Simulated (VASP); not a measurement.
# SbAs (P-1) in VASP: electric field gradients with PBEsol

Aim: the electric field gradients of SbAs with PBEsol.

Program: VASP 6.6.1. These are calculated values, not measurements. Logs are shortened: lines on timing, memory, paths and dates and some standing lists are left out, and cuts for length are marked.

## 1. The cell of the first run

The typed cell holds 2 atoms: a = 4.231 Å, b = 4.321 Å, c = 4.335 Å, α = 55.95°, β = 55.52°, γ = 56.15°.

## 2. Electric field gradients, PBEsol (equal xy, yz and zx shear strains of -2 %)

INCAR

```
SYSTEM = SbAs
PREC = Accurate ; ENCUT = 520
EDIFF = 1E-8 ; ISMEAR = -1
SIGMA = 0.05 ; LREAL = .FALSE.
LASPH = .TRUE. ; NELM = 80
ALGO = Normal ; ISIF = 2
LWAVE = .FALSE. ; LCHARG = .FALSE.
GGA = PS ; LEFG = .TRUE.
NBANDS = 12
```

KPOINTS

```
regular mesh
0
G
  11 11 11
  0 0 0
```

POSCAR

```
SbAs
1.0
    1.9650049495      1.1058103078      3.5805819004
   -2.0604927715      1.1460652850      3.6208368776
   -0.0128820781     -2.3602454929      3.6355712219
Sb As
1 1
Direct
    0.5000000000      0.5000000000      0.5000000000
    0.0000000000      0.0000000000      0.0000000000
```

Potentials or basis: VASP PAW PBE potentials, release 64 (Sb, As).

Launch:

```
> cat potpaw_PBE.64/Sb/POTCAR potpaw_PBE.64/As/POTCAR > POTCAR
> mpirun -np 1 vasp_std > vasp.out
```

OUTCAR:

```text
SYSTEM = SbAs
   PREC = Accurate
   ENCUT = 520
   EDIFF = 1E-8
   ISMEAR = -1
   LREAL = .FALSE.
   LASPH = .TRUE.
   NELM = 80
   ISIF = 2
   GGA = PS

 ion  position               nearest neighbor table
   1  0.500  0.500  0.500-   2 2.92   2 2.92   2 2.95   2 2.95   2 2.97   2 2.97
   2  0.000  0.000  0.000-   1 2.92   1 2.92   1 2.95   1 2.95   1 2.97   1 2.97

  LATTYP: Found a triclinic cell.
 ALAT       =     3.9910654884
 B/A-ratio  =     1.0087281861
 C/A-ratio  =     1.0860627586
 COS(alpha) =     0.0059135981
 COS(beta)  =     0.4859190901
 COS(gamma) =     0.4869832429

  Lattice vectors:

 A1 = (   1.9778870276,   3.4660558007,  -0.0549893215)
 A2 = (   4.0254977210,  -0.0402549772,  -0.0402549772)
 A3 = (   0.0128820781,   2.3602454929,  -3.6355712219)

Analysis of symmetry for initial positions (statically):
=====================================================================
 Subroutine PRICEL returns:
 Original cell was already a primitive cell.

 Routine SETGRP: Setting up the symmetry group for a
 triclinic supercell.

 Subroutine GETGRP returns: Found  2 space group operations
 (whereof  2 operations were pure point group operations)
 out of a pool of  2 trial point group operations.

The static configuration has the point symmetry S_2 .

Analysis of symmetry for dynamics (positions and initial velocities):
=====================================================================
 Subroutine PRICEL returns:
 Original cell was already a primitive cell.

 Routine SETGRP: Setting up the symmetry group for a
 triclinic supercell.

 Subroutine GETGRP returns: Found  2 space group operations
 (whereof  2 operations were pure point group operations)
 out of a pool of  2 trial point group operations.

The dynamic configuration has the point symmetry S_2 .

 Subroutine INISYM returns: Found  2 space group operations
 (whereof  2 operations are pure point group operations),
 and found     1 'primitive' translations

----------------------------------------------------------------------------------------

                                     Primitive cell

  volume of cell :      50.6788

  direct lattice vectors                    reciprocal lattice vectors
     1.965004949  1.105810308  3.580581900     0.250847970  0.146894345  0.096253969
    -2.060492771  1.146065285  3.620836878    -0.246085394  0.141874816  0.091234440
    -0.012882078 -2.360245493  3.635571222    -0.001965752 -0.285972336  0.089397165

  length of vectors
     4.231386018  4.320828137  4.334547594     0.306214759  0.298345785  0.299626258

  position of ions in fractional coordinates (direct lattice)
     0.500000000  0.500000000  0.500000000
     0.000000000  0.000000000  0.000000000

  ion indices of the primitive-cell ions
   primitive index   ion index
                 1           1
                 2           2

----------------------------------------------------------------------------------------

 KPOINTS: regular mesh

Automatic generation of k-mesh.
 Grid dimensions read from file:
 generate k-points for:   11   11   11

 Generating k-lattice:

  Cartesian coordinates                     Fractional coordinates (reciprocal lattice)
     0.022804361  0.013354031  0.008750361     0.090909091  0.000000000  0.000000000
    -0.022371399  0.012897711  0.008294040     0.000000000  0.090909091 -0.000000000
    -0.000178705 -0.025997485  0.008127015    -0.000000000  0.000000000  0.090909091

  Length of vectors
     0.027837705  0.027122344  0.027238751

  Shift w.r.t. Gamma in fractional coordinates (k-lattice)
[... 36 lines left out ...]
   total plane-waves  NPLWV =  32768
   dimension x,y,z NGX =    32 NGY =   32 NGZ =   32
   dimension x,y,z NGXF=    64 NGYF=   64 NGZF=   64
   ions per type =               1   1
   NGX,Y,Z   is equivalent  to a cutoff of  12.57, 12.31, 12.27 a.u.
   NGXF,Y,Z  is equivalent  to a cutoff of  25.14, 24.62, 24.55 a.u.
 SYSTEM =  SbAs
   PREC   = accura    normal or accurate (medium, high low for compatibility)
   ISTART =      0    job   : 0-new  1-cont  2-samecut
   ICHARG =      2    charge: 1-file 2-atom 10-const
   ISPIN  =      1    spin polarized calculation?
   LNONCOLLINEAR =      F non collinear calculations
   LSORBIT =      F    spin-orbit coupling
   LASPH  =      T    aspherical Exc in radial PAW
   ENCUT  =  520.0 eV  38.22 Ry    6.18 a.u.   7.87  8.03  8.06*2*pi/ulx,y,z
   NELM   =     80;   NELMIN=  2; NELMDL= -5     # of ELM steps
   EDIFF  = 0.1E-07   stopping-criterion for ELM
   LREAL  =      F    real-space projection
   EDIFFG = 0.1E-06   stopping-criterion for IOM
   NSW    =      0    number of steps for IOM
   IBRION =     -1    ionic relax: 0-MD 1-quasi-New 2-CG
   NFREE  =      0    steps in history (QN), initial steepest desc. (CG)
   ISIF   =      2    stress and relaxation
   ISYM   =      2    0-nonsym 1-usesym 2-fastsym
   POTIM  = 0.5000    time-step for ionic-motion
   TEBEG  =    0.0;   TEEND  =   0.0 temperature during run
   PSTRESS=    0.0 pullay stress
   NELECT =      10.0000    total number of electrons
   NUPDOWN=      -1.0000    fix difference up-down
   EMIN   =  10.00;   EMAX   =-10.00  energy-range for DOS
   EFERMI =   0.00;   METHOD = LEGACY
   ISMEAR =    -1;   SIGMA  =   0.05  broadening in eV -4-tet -1-fermi 0-gaus
   EFERMI_NEDOS =   21; number of points for ismear=-14 and -15
   IALGO  =     38    algorithm
   IMIX   =      4    mixing-type and parameters
     AMIX     =   0.40;   BMIX     =  1.00
     AMIX_MAG =   1.60;   BMIX_MAG =  1.00
  volume/ion in A,a.u.               =      25.34       171.00
  Fermi-wavevector in a.u.,A,eV,Ry     =   0.953088  1.801074 12.359205  0.908376
  Thomas-Fermi vector in A             =   2.081710
   LORBIT       =      0    0 simple, 1 ext, 2 COOP (PROOUT), +10 PAW based schemes
   GGA     = PS    functional components
   LHFCALC =     F    Hartree Fock is set to
   AEXX    =    0.0000 exact exchange contribution
   IVDW    =     0    specifies the selected vdW correction
   LEPSILON=     F    determine dielectric tensor
   LRPA    =     F    only Hartree local field effects (RPA)
 non-spin polarized calculation
  energy-cutoff  :      520.00
  volume of cell :       50.68
 maximum number of plane-waves:      1385
   NGX = 15   NGY = 17   NGZ = 17

 number of electron      10.0000000 magnetization

 Free energy of the ion-electron system (eV)
  ---------------------------------------------------
  ext. energy  EPLUGINS =         0.00000000
  ---------------------------------------------------
  free energy    TOTEN  =        -9.54613814 eV

  energy without entropy =       -9.53845136  energy(sigma->0) =       -9.54229475

 E-fermi :   6.2209     XC(G=0): -10.0065

 val. band max:        6.2181126800   @ k =   0.3636   0.0909   0.0909
 cond. band min:       6.2237357454   @ k =  -0.4545   0.3636   0.4545
 fundamental gap:      0.0056230654
 Fermi energy:         6.2209072087

 k-point     1 :       0.0000    0.0000    0.0000
  band No.  band energies     occupation
      1      -7.1222      2.00000
      2       1.0743      2.00000
      3       3.7969      2.00000
      4       4.7903      2.00000
      5       5.1860      2.00000
      6       9.6177      0.00000
      7       9.8959      0.00000
      8      10.3240      0.00000
      9      10.9219      0.00000
     10      11.9268      0.00000
     11      12.2897      0.00000
     12      13.8930      0.00000
[... 331 lines left out ...]
 k-point    24 :      -0.4545    0.1818    0.0000
  band No.  band energies     occupation
      1      -4.4888      2.00000
      2      -3.1975      2.00000
      3       2.6282      2.00000
      4       3.5897      2.00000
      5       4.1858      2.00000
      6       7.2400      0.00000
      7       8.1180      0.00000
      8       9.9063      0.00000
      9      13.4757      0.00000
     10      14.4319      0.00000
     11      16.2767      0.00000
     12      17.0246      0.00000

 [... further k-points ...]

------------------------ aborting loop because EDIFF is reached ----------------------------------------

  FORCE on cell =-STRESS in cart. coord.  units (eV):
  Direction    XX          YY          ZZ          XY          YZ          ZX
  --------------------------------------------------------------------------------------
  -------------------------------------------------------------------------------------
  Total       -0.9552884     -0.7209283     -2.0728478      0.0724908      0.2979510      0.1838781
  in kB      -30.2008418    -22.7916954    -65.5317783      2.2917519      9.4195331      5.8131891
  external PRESSURE =     -39.5081052 kB  Pullay stress =       0.0000000 kB

 VOLUME and BASIS-vectors are now :
 -----------------------------------------------------------------------------
  energy-cutoff  :      520.00
  volume of cell :       50.68
      direct lattice vectors                 reciprocal lattice vectors
     1.965004949  1.105810308  3.580581900     0.250847970  0.146894345  0.096253969
    -2.060492771  1.146065285  3.620836878    -0.246085394  0.141874816  0.091234440
    -0.012882078 -2.360245493  3.635571222    -0.001965752 -0.285972336  0.089397165

 POSITION                                       TOTAL-FORCE (eV/Angst)
 -----------------------------------------------------------------------------------
     -0.05418     -0.05418      5.41849         0.000000      0.000000      0.000000
      0.00000      0.00000      0.00000        -0.000000     -0.000000     -0.000000
 -----------------------------------------------------------------------------------
    total drift:                               -0.000000     -0.000000     -0.000000

  FREE ENERGIE OF THE ION-ELECTRON SYSTEM (eV)
  ---------------------------------------------------
  free  energy   TOTEN  =        -9.5461381398 eV

  energy  without entropy=       -9.5384513621  energy(sigma->0) =       -9.54229475

 Electric field gradients (V/A^2)
---------------------------------------------------------------------
 ion       V_xx      V_yy      V_zz      V_xy      V_xz      V_yz
---------------------------------------------------------------------
   1     -11.537   -14.484    26.021    -4.490    -1.661    -4.421
   2     -22.751   -16.604    39.355    -6.828    -6.402    -1.754
---------------------------------------------------------------------

 Electric field gradients after diagonalization (V/A^2)
 (convention: |V_zz| > |V_xx| > |V_yy|)
----------------------------------------------------------------------
 ion       V_xx      V_yy      V_zz     asymmetry (V_yy - V_xx)/ V_zz
----------------------------------------------------------------------
   1     -18.207    -8.328    26.534       0.372
   2     -27.764   -12.264    40.028       0.387
----------------------------------------------------------------------

           NMR quadrupolar parameters

 Cq : quadrupolar parameter    Cq=e*Q*V_zz/h
 eta: asymmetry parameters     (V_yy - V_xx)/ V_zz
 Q  : nuclear electric quadrupole moment in mb (millibarn)
----------------------------------------------------------------------
 ion       Cq(MHz)       eta       Q (mb)
----------------------------------------------------------------------
   1       0.064       0.372       1.000
   2       0.097       0.387       1.000
----------------------------------------------------------------------
```

Wall time 2 min (1 thread of Intel Xeon Platinum 8559C (Emerald Rapids), shared host); peak memory 0.54 GiB.

Results:

| Quantity | Value |
| --- | --- |
| Free energy | -9.5461 eV |
| Pressure | -4.0 GPa |
| Band gap on the k mesh | zero (bands 5 and 6 overlap by 1.11 eV) |
| Largest electric field gradient by atom | Sb +26.5; As +40.0 V/Å² |

Stress tensor (GPa, compression positive):
```
-3.02  0.23  0.58
 0.23 -2.28  0.94
 0.58  0.94 -6.55
```

Electric field gradients, principal values (V/Å²):
```csv
atom,least,middle,greatest (by size)
1 Sb,-8.328,-18.207,26.534
2 As,-12.264,-27.764,40.028
```

Caveat: the cell differs from its parent crystal (equal xy, yz and zx shear strains of -2 %); the cell stands under tension; without QUAD_EFG the Cq values of the log hold for a quadrupole moment of 1 mb, not for the nuclei; the PAW data sets were made with another functional, which shifts forces and pressure a little; spin-orbit coupling is left out, which moves the levels of the heavy elements.
